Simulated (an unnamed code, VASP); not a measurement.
## Two plane-wave programs on CuTe

Contents of INCAR:

```
  PREC = Accurate
  ENCUT = 520
  EDIFF = 1E-6
  ISMEAR = 0
  SIGMA = 0.1
  LREAL = F
  LASPH = T
  NELM = 100
  ALGO = Normal
  ISIF = 2
  LWAVE = F
  LCHARG = F
  GGA = CA
  NBANDS = 25
```

The input KPOINTS:

```
Automatic mesh
0
Gamma
  14 10 6
```

Contents of POSCAR:

```
CuTe
1.0
    3.1573766303      0.0000000000      0.0000000000
    0.0000000000      3.9719772729      0.0000000000
    0.0000000000      0.0000000000      6.8001645889
Cu Te
2 2
Direct
    0.0000000000      0.5000000000      0.4574221475
    0.5000000000      0.0000000000      0.5425778525
    0.0000000000      0.0000000000      0.2134396509
    0.5000000000      0.5000000000      0.7865603491
```

Input for the unnamed code:

```yaml
crystal:
  lattice:
    - [3.1573766303, 0.0, 0.0]
    - [0.0, 3.9719772729, 0.0]
    - [0.0, 0.0, 6.8001645889]
  atoms:
    - { symbol: Cu, position: [0.0, 0.5, 0.4574221475] }
    - { symbol: Cu, position: [0.5, 0.0, 0.5425778525] }
    - { symbol: Te, position: [0.0, 0.0, 0.2134396509] }
    - { symbol: Te, position: [0.5, 0.5, 0.7865603491] }
basis:
  ecutwfc: 420
kpoints:
  mp_grid: { grid: [14, 10, 6] }
  band_path:
    path:
      - [[0.0, 0.0, 0.0], [0.5, 0.0, 0.0], [0.5, 0.5, 0.0], [0.0, 0.5, 0.0], [0.0, 0.0, 0.0], [0.0, 0.0, 0.5], [0.5, 0.0, 0.5], [0.5, 0.5, 0.5], [0.0, 0.5, 0.5], [0.0, 0.0, 0.5]]
      - [[0.5, 0.0, 0.0], [0.5, 0.0, 0.5]]
      - [[0.0, 0.5, 0.0], [0.0, 0.5, 0.5]]
      - [[0.5, 0.5, 0.0], [0.5, 0.5, 0.5]]
    npoints: 14
hamiltonian:
  xc: lda
scf:
  occupations: { method: gaussian, width: 0.1 }
  n_extra_bands: 10
output:
  forces: true
  stress: true
  eigenvalues: true
  populations: true
  dos: { projected: true, de: 0.02, nscf_kmesh: { grid: [21, 15, 9] } }
  bader: true
```

Alike in both runs: task single point; functional LDA; k mesh 14 × 10 × 6; occupations gaussian, width 0.1 eV; no spin polarisation.

|  | VASP | unnamed code |
| --- | --- | --- |
| version | VASP 6.6.1 | unnamed code |
| potentials or method | VASP PAW LDA potentials, release 64 (Cu, Te), cutoff 520 eV | scalar-relativistic, plane waves, PAW |
| valence electrons in the cell | 34 | 70 |

|  | VASP | unnamed code | unnamed code less VASP |
| --- | --- | --- | --- |
| gap on the k mesh at the Fermi level (eV) | none | none | - |
| pressure (GPa) | -2.7 | -3.0 | -0.27 |
| traceless stress, the component that is largest in VASP (GPa) | 0.60 | 0.73 | +0.124 |
| rms of the force components (eV/Å) | 0.192 | 0.210 | +0.0182 |

LDA's correlation is that of Perdew and Zunger in VASP and of Perdew and Wang (1992) in the unnamed code. Atom by atom the forces differ by 0.018 eV/Å (rms over components). A gap of «none» marks a metal or a gap that the smearing closes. VASP's potentials hold 34 valence electrons a cell and the unnamed code's 70, so a difference there can come from the potentials and not from the codes.

Spin-orbit coupling is off throughout.

Time and hardware:

- unnamed code: 177 s of wall time on 1 thread of an Arm Neoverse V1, started by `dft run input.yaml --threads 1 --pin off --max-ram 2560MiB --backend cpu --events-out ev --progress --plain --runs-dir out`.

Each time is that of a single run on a host shared with other jobs, which can slow it. A time includes anything else that the run computed. The unnamed code was a development build. These times show the scale of the cost.
